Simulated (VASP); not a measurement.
# HfTiSi2: energy above the fitted minimum against volume, fitted and tested on a withheld row

System: HfTiSi2, 1 Hf, 1 Ti and 2 Si in the cell, space group R-3m. It takes the structure of a Materials Project entry for ZrTiC2 (space group 166 there), with some of its atoms replaced by other elements, volume scaled by an estimate. From the study “A VASP study of HfTiSi2 (PBE + D4): structure first, properties next”.

Method: Birch-Murnaghan fit, PBE with D4; plane waves and PAW; invented cell (VASP 6.6.1). Spin-orbit coupling is left out, and with elements this heavy it would split and shift bands near the Fermi level. All values are for a static lattice at zero temperature.

The table, with one value held back:

```csv
volume (Å³/atom),energy above the fitted minimum (eV/atom)
16.333,0.02830
16.68,0.01250
17.028,0.00326
17.375,0.00001
17.723,0.00221
18.07,?
18.418,0.02095
```

Fit the rows given and predict the energy above the fitted minimum at volume = 18.07 Å³/atom.

**Law.** Energy against volume follows the Birch–Murnaghan form, which is a polynomial in the Eulerian strain: third order, a cubic in t = (V/17.375)^(−2/3) − 1. In symbols, E = c0 + c1 t + c2 t² + c3 t³, with energy above the fitted minimum in eV/atom.

**Fit.** Least squares on 6 rows gives c0 = 1.5565e-5, c1 = 0.0334356, c2 = 15.2305 and c3 = -1.42889.

```csv
volume (Å³/atom),t,computed,fit,computed − fit
16.333,0.042092,0.02830,0.028300,0.000000
16.68,0.027588,0.01250,0.012500,0.000000
17.028,0.01354,0.00326,0.003257,0.000003
17.375,0,0.00001,0.000016,-0.000006
17.723,-0.013134,0.00221,0.002207,0.000003
18.418,-0.038119,0.02095,0.020950,0.000000
```

The slope vanishes at t = -0.001097, so the minimum lies at V = 17.375 × (1 + t)^(−3/2) = 17.4 Å³/atom. There B = V d²E/dV² = (4/9)(1 + t)² (d²E/dt²) / V = 124 GPa.

**Prediction.** At volume = 18.07 Å³/atom, t = -0.025808, so the law predicts 0.009322 eV/atom. The computed value is 0.00934 eV/atom, 0.000018 above the prediction. The row lies between fitted rows, so this is an interpolation. The miss is 6.2 times the rms residual of the fit, 0.000003.

Measured cost of this study's runs, whether or not they are used above (VASP, PBE+D4, HfTiSi2, 4 atoms, cutoff 400 eV), all on 2 MPI ranks of AMD EPYC 7R43 (Zen 3), shared host:

| run | k-mesh | runs | wall time |
| --- | --- | --- | --- |
| cell relaxation | 8×8×8 | 1 | 22 min |
| SCF | 8×8×8 | 8 | 93 s to 2.4 min each |
| SCF and bands | 8×8×8 | 1 | 4.1 min |
| SCF and DOS | 12×12×12 | 1 | 5.3 min |

[Lines on the potential files, build, host, timing and source positions are cut from VASP's logs without a mark.]

[Logs are printed without paths, hosts, clocks, repeated set-up lines and the standing remarks that a program may print on its own settings, such as how far it seeks lower states.]

[Hosts, paths, dates, database ids (printed as entryN), source tags and the programs' standing remarks are cut or masked in the printed files.]

[A measured line is paired with the nearest computed mode of its activity, which favours agreement.]

[In band tables of VASP the shares of atoms and orbitals are scaled to a sum of 1 inside the atoms' spheres.]
